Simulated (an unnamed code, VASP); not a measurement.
**CdCo2N2 in VASP and in the unnamed code**

```xyz
5
Lattice="2.6551 -1.5321 0.0000 2.6551 1.5321 0.0000 -1.9131 0.0000 8.2997" Properties=species:S:1:pos:R:3 pbc="T T T"
Cd    1.6986    0.0000    4.1499
Co    1.6258    0.0000    7.4429
Co    1.7714    0.0000    0.8568
N     3.5412    0.0000    1.2652
N    -0.1440    0.0000    7.0346
```

The cell comes from a database or a generator and needn't be the stable form of this composition.

Alike in both runs: task single point; functional PBE; k mesh 8 × 8 × 3; occupations fermi-dirac, width 0.05 eV; no spin polarisation.

|  | VASP | unnamed code |
| --- | --- | --- |
| version | VASP 6.6.1 | unnamed code |
| potentials or method | VASP PAW PBE potentials, release 64 (Cd, Co, N) | unnamed-code PAW |
| plane-wave cutoff (eV) | 520 | 420 |
| valence electrons in the cell | 40 | 64 |

|  | VASP | unnamed code | unnamed code less VASP |
| --- | --- | --- | --- |
| gap on the k mesh at the Fermi level (eV) | none | none | - |
| pressure (GPa) | -0.7 | -0.8 | -0.07 |
| largest component of the traceless stress (GPa) | 0.40 | 0.62 | +0.224 |
| rms of the force components (eV/Å) | 0.033 | 0.043 | +0.0096 |

Atom by atom the forces differ by 0.011 eV/Å (rms over components). A gap of «none» marks a metal or a gap that the smearing closes. The functional is the same, so the differences come from potentials, cutoffs and numerics. The two sets of potentials don't hold the same shells in valence.

Caveats: the run has no spin polarisation; the pressure holds a Pulay correction of +0.4 GPa for the finite cutoff (unnamed code). Spin polarisation is off, so any magnetic state and its effect on volume and gap are missing. With open d or f shells a metallic result of PBE can be an artefact of self-interaction; +U or a hybrid may open a gap.

Cost of the runs:

|  | VASP | unnamed code |
| --- | --- | --- |
| wall time | not given | 3.7 s |
| run on | 1 core | 2 threads |
| processor | Intel Xeon Platinum 8488C (Sapphire Rapids) | Arm Neoverse V2 |
| launch command | `mpirun -np 1 vasp_std > vasp.out` | `dft run input.yaml --threads 2 --pin off --max-ram 5632MiB --backend cpu --events-out ev --progress --plain --runs-dir out` |

Each time is that of a single run on a shared host, so it is rough. A time includes anything else that the run computed. The unnamed code was a development build.
